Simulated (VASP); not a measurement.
# YSn3 (Pm-3m) in VASP: further runs

The runs below take YSn3 through single point, with PBE, PBE+U.

Program: VASP 6.6.1. These are calculated values, not measurements. Logs are shortened: lines on timing, memory, paths and dates and some standing lists are left out, and cuts for length are marked.

### 1 Starting point

It takes space group Pm-3m (No. 221, cubic). The conventional cell has a = 4.666 Å, b = 4.666 Å, c = 4.666 Å, α = 90.00°, β = 90.00°, γ = 90.00°. Around Y (site symmetry m-3m) lie 12 Sn at 3.30 Å. Sn (site symmetry 4/mmm) is surrounded by 4 Y at 3.30 Å and 8 Sn at 3.30 Å.

### 2 Single point, PBE

Contents of INCAR:

```
SYSTEM = YSn3
  PREC = Accurate
  ENCUT = 520
  EDIFF = 1E-7
  ISMEAR = 0
  SIGMA = 0.1
  LREAL = .False.
  LASPH = .True.
  NELM = 100
  ALGO = Normal
  ISIF = 2
  LWAVE = .False.
  LCHARG = .False.
  GGA = PE
  NBANDS = 34
```

Contents of KPOINTS:

```
regular mesh
0
Gamma
  4 4 4
  0 0 0
```

Contents of POSCAR:

```
YSn3
1.0
    4.6660000000      0.0000000000      0.0000000000
    0.0000000000      4.6660000000      0.0000000000
    0.0000000000      0.0000000000      4.6660000000
Y Sn
1 3
Direct
    0.0000000000      0.0000000000      0.0000000000
    0.0000000000      0.5000000000      0.5000000000
    0.5000000000      0.0000000000      0.5000000000
    0.5000000000      0.5000000000      0.0000000000
```

Potentials or basis: VASP PAW PBE potentials, release 64 (Y_sv, Sn_d).

Started as:

```bash
$ cat potpaw_PBE.64/Y_sv/POTCAR potpaw_PBE.64/Sn_d/POTCAR > POTCAR
$ mpirun -np 1 vasp_std > vasp.out
```

OUTCAR:

```text
SYSTEM = YSn3
   PREC = Accurate
   ENCUT = 520
   EDIFF = 1E-7
   ISMEAR = 0
   LREAL = .False.
   LASPH = .True.
   NELM = 100
   ISIF = 2
   GGA = PE

 ion  position               nearest neighbor table
   1  0.000  0.000  0.000-   2 3.30   3 3.30   4 3.30   2 3.30   3 3.30   2 3.30   4 3.30   2 3.30
                             3 3.30   4 3.30   3 3.30   4 3.30
   2  0.000  0.500  0.500-   1 3.30   3 3.30   4 3.30   1 3.30   4 3.30   1 3.30   3 3.30   1 3.30
                             3 3.30   4 3.30   4 3.30   3 3.30
   3  0.500  0.000  0.500-   1 3.30   2 3.30   4 3.30   1 3.30   4 3.30   2 3.30   4 3.30   4 3.30
                             1 3.30   2 3.30   1 3.30   2 3.30
   4  0.500  0.500  0.000-   1 3.30   2 3.30   3 3.30   2 3.30   3 3.30   1 3.30   3 3.30   3 3.30
                             1 3.30   2 3.30   2 3.30   1 3.30

  LATTYP: Found a simple cubic cell.
 ALAT       =     4.6660000000

  Lattice vectors:

 A1 = (   4.6660000000,   0.0000000000,   0.0000000000)
 A2 = (   0.0000000000,   4.6660000000,   0.0000000000)
 A3 = (   0.0000000000,   0.0000000000,   4.6660000000)

Analysis of symmetry for initial positions (statically):
=====================================================================
 Subroutine PRICEL returns:
 Original cell was already a primitive cell.

 Routine SETGRP: Setting up the symmetry group for a
 simple cubic supercell.

 Subroutine GETGRP returns: Found 48 space group operations
 (whereof 48 operations were pure point group operations)
 out of a pool of 48 trial point group operations.

The static configuration has the point symmetry O_h .

Analysis of symmetry for dynamics (positions and initial velocities):
=====================================================================
 Subroutine PRICEL returns:
 Original cell was already a primitive cell.

 Routine SETGRP: Setting up the symmetry group for a
 simple cubic supercell.

 Subroutine GETGRP returns: Found 48 space group operations
 (whereof 48 operations were pure point group operations)
 out of a pool of 48 trial point group operations.

The dynamic configuration has the point symmetry O_h .

 Subroutine INISYM returns: Found 48 space group operations
 (whereof 48 operations are pure point group operations),
 and found     1 'primitive' translations

----------------------------------------------------------------------------------------

                                     Primitive cell

  volume of cell :     101.5861

  direct lattice vectors                    reciprocal lattice vectors
[... 80 lines left out ...]
   IBRION =     -1    ionic relax: 0-MD 1-quasi-New 2-CG
   NFREE  =      0    steps in history (QN), initial steepest desc. (CG)
   ISIF   =      2    stress and relaxation
   ISYM   =      2    0-nonsym 1-usesym 2-fastsym
   POTIM  = 0.5000    time-step for ionic-motion
   TEBEG  =    0.0;   TEEND  =   0.0 temperature during run
   PSTRESS=    0.0 pullay stress
   NELECT =      53.0000    total number of electrons
   NUPDOWN=      -1.0000    fix difference up-down
   EMIN   =  10.00;   EMAX   =-10.00  energy-range for DOS
   EFERMI =   0.00;   METHOD = LEGACY
   ISMEAR =     0;   SIGMA  =   0.10  broadening in eV -4-tet -1-fermi 0-gaus
   EFERMI_NEDOS =   21; number of points for ismear=-14 and -15
   IALGO  =     38    algorithm
   IMIX   =      4    mixing-type and parameters
     AMIX     =   0.40;   BMIX     =  1.00
     AMIX_MAG =   1.60;   BMIX_MAG =  1.00
  volume/ion in A,a.u.               =      25.40       171.38
  Fermi-wavevector in a.u.,A,eV,Ry     =   1.317919  2.490506 23.632102  1.736910
  Thomas-Fermi vector in A             =   2.447926
   LORBIT       =      0    0 simple, 1 ext, 2 COOP (PROOUT), +10 PAW based schemes
   GGA     = PE    functional components
   LHFCALC =     F    Hartree Fock is set to
   AEXX    =    0.0000 exact exchange contribution
   IVDW    =     0    specifies the selected vdW correction
   LEPSILON=     F    determine dielectric tensor
   LRPA    =     F    only Hartree local field effects (RPA)
 non-spin polarized calculation
 Gauss-broadening in eV      SIGMA  =   0.10
  energy-cutoff  :      520.00
  volume of cell :      101.59
 maximum number of plane-waves:      2800
 NGX is ok and might be reduce to    36
   NGX = 17   NGY = 17   NGZ = 17

 number of electron      52.9999951 magnetization

 Free energy of the ion-electron system (eV)
  ---------------------------------------------------
  ext. energy  EPLUGINS =         0.00000000
  ---------------------------------------------------
  free energy    TOTEN  =       -19.61590593 eV

  energy without entropy =      -19.59705000  energy(sigma->0) =      -19.60647797

 E-fermi :   8.1235     XC(G=0): -10.6336

 val. band max:        8.1021667578   @ k =   0.5000   0.0000   0.0000
 cond. band min:       8.1641759501   @ k =   0.2500   0.0000   0.0000
 fundamental gap:      0.0620091923
 Fermi energy:         8.1235281325

 k-point     1 :       0.0000    0.0000    0.0000
  band No.  band energies     occupation
      1     -35.1647      2.00000
      2     -15.1769      2.00000
      3     -15.1769      2.00000
      4     -15.1769      2.00000
      5     -13.5693      2.00000
      6     -13.5693      2.00000
[... 359 lines left out ...]
     33      14.0278      0.00000
     34      14.0294      0.00000

------------------------ aborting loop because EDIFF is reached ----------------------------------------

  FORCE on cell =-STRESS in cart. coord.  units (eV):
  Direction    XX          YY          ZZ          XY          YZ          ZX
  --------------------------------------------------------------------------------------
  -------------------------------------------------------------------------------------
  Total        1.2376314      1.2376314      1.2376314     -0.0000000     -0.0000000      0.0000000
  in kB       19.5194562     19.5194562     19.5194562     -0.0000000     -0.0000000      0.0000000
  external PRESSURE =      19.5194562 kB  Pullay stress =       0.0000000 kB

 VOLUME and BASIS-vectors are now :
 -----------------------------------------------------------------------------
  energy-cutoff  :      520.00
  volume of cell :      101.59
      direct lattice vectors                 reciprocal lattice vectors
     4.666000000  0.000000000  0.000000000     0.214316331  0.000000000  0.000000000
     0.000000000  4.666000000  0.000000000     0.000000000  0.214316331  0.000000000
     0.000000000  0.000000000  4.666000000     0.000000000  0.000000000  0.214316331

 POSITION                                       TOTAL-FORCE (eV/Angst)
 -----------------------------------------------------------------------------------
      0.00000      0.00000      0.00000         0.000000      0.000000      0.000000
      0.00000      2.33300      2.33300         0.000000      0.000000      0.000000
      2.33300      0.00000      2.33300         0.000000      0.000000      0.000000
      2.33300      2.33300      0.00000         0.000000      0.000000      0.000000
 -----------------------------------------------------------------------------------
    total drift:                                0.000000      0.000000      0.000000

  FREE ENERGIE OF THE ION-ELECTRON SYSTEM (eV)
  ---------------------------------------------------
  free  energy   TOTEN  =       -19.6159059306 eV

  energy  without entropy=      -19.5970500005  energy(sigma->0) =      -19.60647797
```

OSZICAR:

```text
N       E                     dE             d eps       ncg     rms          rms(c)
DAV:   1     0.491068321928E+03    0.49107E+03   -0.26407E+04   696   0.232E+03
DAV:   2     0.415181679973E+02   -0.44955E+03   -0.44120E+03   680   0.543E+02
DAV:   3    -0.173092034324E+02   -0.58827E+02   -0.58087E+02   840   0.177E+02
DAV:   4    -0.200706474336E+02   -0.27614E+01   -0.27334E+01   926   0.381E+01
DAV:   5    -0.201833415501E+02   -0.11269E+00   -0.11174E+00  1020   0.651E+00    0.218E+01
DAV:   6    -0.196870186092E+02    0.49632E+00   -0.79613E-01   932   0.786E+00    0.144E+01
DAV:   7    -0.196465283333E+02    0.40490E-01   -0.11322E+00   932   0.573E+00    0.313E+00
DAV:   8    -0.196309515597E+02    0.15577E-01   -0.50526E-01   840   0.301E+00    0.859E-01
DAV:   9    -0.196171822031E+02    0.13769E-01   -0.12224E-01   928   0.175E+00    0.319E-01
DAV:  10    -0.196160004339E+02    0.11818E-02   -0.81740E-03   782   0.523E-01    0.370E-01
DAV:  11    -0.196159502773E+02    0.50157E-04   -0.37363E-03   922   0.243E-01    0.297E-01
DAV:  12    -0.196159171722E+02    0.33105E-04   -0.25358E-04   814   0.106E-01    0.116E-01
DAV:  13    -0.196159093727E+02    0.77995E-05   -0.34023E-05   864   0.243E-02    0.619E-02
DAV:  14    -0.196159064585E+02    0.29142E-05   -0.86132E-06  1006   0.151E-02    0.198E-02
DAV:  15    -0.196159058533E+02    0.60524E-06   -0.21048E-06   808   0.621E-03    0.119E-03
DAV:  16    -0.196159059306E+02   -0.77343E-07   -0.15706E-07   632   0.225E-03
   1 F= -.19615906E+02 E0= -.19606478E+02  d E =-.188559E-01
```

stdout:

```text
POSCAR found type information on POSCAR Y Sn
 POSCAR found :  2 types and       4 ions
 scaLAPACK will be used
 LDA part: xc-table for (Slater+PW92), standard interpolation
 POSCAR, INCAR and KPOINTS ok, starting setup
 FFT: planning ... GRIDC
 FFT: planning ... GRID_SOFT
 FFT: planning ... GRID
 WAVECAR not read
 entering main loop
```

It took 50 s on 1 thread of Intel Xeon Platinum 8259CL at 2.50GHz (Skylake/Cascade Lake), shared host; peak memory 0.22 GiB.

Results:

- Free energy: -19.6159 eV
- Pressure: 2.0 GPa
- Band gap on the k mesh: none (metal or under the smearing width)

### 3 Single point, PBE

Contents of INCAR:

```
SYSTEM = YSn3
PREC = Accurate
ENCUT = 520
EDIFF = 1E-6
ISMEAR = 0
SIGMA = 0.1
LREAL = .False.
LASPH = .True.
NELM = 100
ALGO = Normal
ISIF = 2
LWAVE = .False.
LCHARG = .True.
GGA = PE
LELF = .True.
LVHAR = .True.
NBANDS = 34
```

Contents of KPOINTS:

```
regular mesh
0
Gamma
  2 2 2
  0 0 0
```

POSCAR is that of step 2.

Potentials or basis: VASP PAW PBE potentials, release 64 (Y_sv, Sn_d).

Started as:

```bash
$ cat potpaw_PBE.64/Y_sv/POTCAR potpaw_PBE.64/Sn_d/POTCAR > POTCAR
$ mpirun -np 1 vasp_std > vasp.out
```

It took 29 s on 1 thread of Intel Xeon Platinum 8259CL at 2.50GHz (Skylake/Cascade Lake), shared host; peak memory 0.21 GiB.

It converged, with:

```yaml
Free_energy: -18.3762 eV
Pressure: 2.4 GPa
Band_gap_on_the_k_mesh: none (metal or under the smearing width)
```

Levels at points of the mesh, in eV from the Fermi level:
| k point | band 24 | band 25 | band 26 | band 27 | band 28 | band 29 |
| --- | --- | --- | --- | --- | --- | --- |
| (0.00, 0.00, 0.00) | -3.04 | -3.04 | 1.21 | 1.21 | 1.21 | 1.39 |
| (0.50, 0.00, 0.00) | -2.75 | -2.07 | -0.30 | -0.30 | 0.04 | 0.74 |
| (0.50, 0.50, 0.00) | -1.58 | -1.58 | -0.67 | 0.02 | 0.61 | 0.61 |
| (0.50, 0.50, 0.50) | -3.70 | -3.70 | -3.70 | 0.70 | 2.30 | 2.30 |

Caveat: the k mesh is coarse (spacing up to 0.67 Å⁻¹), so the values aren't converged.

### 4 Single point, PBE+U

Contents of INCAR:

```
PREC = Accurate
ENCUT = 520
EDIFF = 1E-6
ISMEAR = 0
SIGMA = 0.1
LREAL = False
LASPH = True
NELM = 150
ALGO = Normal
ISIF = 2
LWAVE = False
LCHARG = False
LMAXMIX = 4
LDAU = True
LDAUTYPE = 2
LDAUL = 2 -1
LDAUU = 5.8 0
LDAUJ = 0 0
LDAUPRINT = 1
GGA = PE
NBANDS = 34
```

Contents of KPOINTS:

```
regular mesh
0
Gamma
  4 4 4
```

POSCAR is that of step 3.

Started as:

```bash
$ cat potpaw_PBE.64/Y_sv/POTCAR potpaw_PBE.64/Sn_d/POTCAR > POTCAR
$ mpirun -np 1 vasp_std > vasp.out
```

It took 55 s on 1 thread of Intel Xeon Platinum 8259CL at 2.50GHz (Skylake/Cascade Lake), shared host; peak memory 0.22 GiB.

The run converged. Its results:

| Item | Value |
| --- | --- |
| Free energy | -17.2802 eV |
| Pressure | 6.9 GPa |
| Band gap on the k mesh | none (metal or under the smearing width) |

Levels at points of the mesh, in eV from the Fermi level:
| k point | band 22 | band 23 | band 24 | band 25 | band 26 | band 27 | band 28 | band 29 | band 30 | band 31 |
| --- | --- | --- | --- | --- | --- | --- | --- | --- | --- | --- |
| (0.00, 0.00, 0.00) | -5.30 | -3.32 | -3.32 | -3.32 | 0.97 | 1.68 | 1.68 | 1.68 | 1.90 | 1.90 |
| (0.50, 0.00, 0.00) | -4.60 | -2.77 | -2.77 | -1.92 | -0.62 | -0.62 | -0.21 | 0.48 | 2.10 | 2.85 |
| (0.50, 0.50, 0.00) | -7.80 | -5.13 | -1.44 | -1.44 | -0.83 | -0.21 | 0.31 | 0.31 | 2.02 | 2.54 |
| (0.50, 0.50, 0.50) | -7.34 | -5.18 | -4.03 | -4.03 | -4.03 | 0.12 | 3.33 | 3.33 | 4.05 | 4.05 |

Eigenvalues of the final occupation matrices:
```
    site  spin  trace               eigenvalues
site 1 d     1   0.37  0.06 0.06 0.08 0.08 0.08
site 1 d     2   0.37  0.06 0.06 0.08 0.08 0.08
```

Caveat: U without spin polarisation on a metal has little footing; the U is typed as a test and isn't derived for this compound.

### 5 Overview

```csv
level,U,k mesh,mesh quality,gap on the mesh (eV),pressure (GPa)
PBE,-,4 × 4 × 4,not flagged,none,2.0
PBE,-,2 × 2 × 2,coarse,none,2.4
PBE+U,Y d U = 5.8 eV,4 × 4 × 4,not flagged,none,6.9
```

Alike in all rows: task single point; potentials or basis VASP PAW PBE potentials, release 64 (Y_sv, Sn_d); no spin polarisation; cell as given; cutoff (eV) 520; smearing gaussian 0.1 eV.

Caveats: some runs use coarse meshes; U without spin polarisation on a metal has little footing (some runs); the U is typed as a test and isn't derived for this compound (some runs).

Absolute energies hang on the potentials; compare differences alone.
